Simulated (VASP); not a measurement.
Here is a VASP 6.6.1 calculation.

INCAR

```
SYSTEM = TaGa3
  PREC = Accurate
  ENCUT = 520
  EDIFF = 1E-8
  ISMEAR = -1
  SIGMA = 0.05
  LREAL = .FALSE.
  LASPH = .TRUE.
  NELM = 100
  ALGO = Normal
  ISIF = 2
  LWAVE = .FALSE.
  LCHARG = .FALSE.
  GGA = PS
  LEFG = .TRUE.
  NBANDS = 33
```

File KPOINTS:

```
regular mesh
0
G
  14 14 14
  0 0 0
```

The input POSCAR:

```
TaGa3
1.0
   -1.8980000000      1.8980000000      4.3520000000
    1.8980000000     -1.8980000000      4.3520000000
    1.8980000000      1.8980000000     -4.3520000000
Ta Ga
1 3
Direct
    0.0000000000      0.0000000000      0.0000000000
    0.7500000000      0.2500000000      0.5000000000
    0.2500000000      0.7500000000      0.5000000000
    0.5000000000      0.5000000000      0.0000000000
```

Potentials or basis: VASP PAW PBE potentials, release 64 (Ta_pv, Ga_d).

Run with:

```bash
$ cat potpaw_PBE.64/Ta_pv/POTCAR potpaw_PBE.64/Ga_d/POTCAR > POTCAR
$ mpirun -np 1 vasp_std > vasp.out
```

**Question.** What does it give for the band gap on the k mesh?

**Answer.** Zero (bands 25 and 26 overlap by 0.76 eV).

**Question.** Predict the pressure.

**Answer.** -2.3 GPa.

Electric field gradients, principal values (V/Å²):
| atom | least | middle | greatest (by size) |
| --- | --- | --- | --- |
| 1 Ta | 57.652 | 57.653 | -115.305 |
| 2 Ga | 9.571 | 9.578 | -19.149 |
| 3 Ga | 9.571 | 9.578 | -19.149 |
| 4 Ga | -61.161 | -61.168 | 122.328 |

Caveat: without QUAD_EFG the Cq values of the log hold for a quadrupole moment of 1 mb, not for the nuclei; the PAW data sets were made with another functional, which shifts forces and pressure a little; spin-orbit coupling is left out, which moves the levels of the heavy elements.

Cost: the VASP run behind this (4 atoms in its input) took 24 min of wall time on one MPI rank of Intel Xeon 8259CL. The host was shared with other jobs.
